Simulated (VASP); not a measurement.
A run of VASP 6.6.1:

INCAR

```
ALGO     = Normal         # electronic algorithm
EDIFF    = 1E-7           # SCF threshold, eV
EDIFFG   = -0.005         # ionic threshold
ENCUT    = 600            # plane-wave cutoff, eV
GGA      = PE             # functional
IBRION   = 2              # ionic algorithm
ISIF     = 3              # what is computed and relaxed
ISMEAR   = 1              # smearing method
LASPH    = T              # aspherical terms in the spheres
LCHARG   = F              # write CHGCAR
LREAL    = F              # projectors in reciprocal space
LWAVE    = F              # write WAVECAR
NELM     = 80             # most SCF steps
NSW      = 90             # ionic steps
PREC     = Accurate       # precision mode
SIGMA    = 0.1            # smearing width, eV
```

The input KPOINTS:

```
k-points
0
Gamma
  12 12 7
```

Contents of POSCAR:

```
TePd                                    
1.0
    4.2126438628      0.0000000000      0.0000000000
   -2.1063219314      3.6482566023      0.0000000000
    0.0000000000     -0.0000000000      5.7316670152
  Te              Pd            
     2     2
Direct
     0.3333333332999970    0.6666666667000030    0.2500000000000000
     0.6666666667000030    0.3333333332999970    0.7500000000000000
     0.0000000000000000    0.0000000000000000    0.0000000000000000
     0.0000000000000000    0.0000000000000000    0.5000000000000000
```

Potentials or basis: VASP PAW PBE potentials, release 64 (Te, Pd).

The run is started by

```bash
$ cat potpaw_PBE.64/Te/POTCAR potpaw_PBE.64/Pd/POTCAR > POTCAR
$ mpirun -np 1 vasp_std > vasp.out
```

Hardware: 1 thread of Intel(R) Xeon(R) 6975P-C (Granite Rapids) (shared host).

Question: Estimate the wall time of this run.

Answer: Run time: 4.6 min on 1 thread of Intel(R) Xeon(R) 6975P-C (Granite Rapids), with other jobs on the host, peak memory 0.34 GiB. Counts: scf iterations 31, k points 76, ion steps 3.
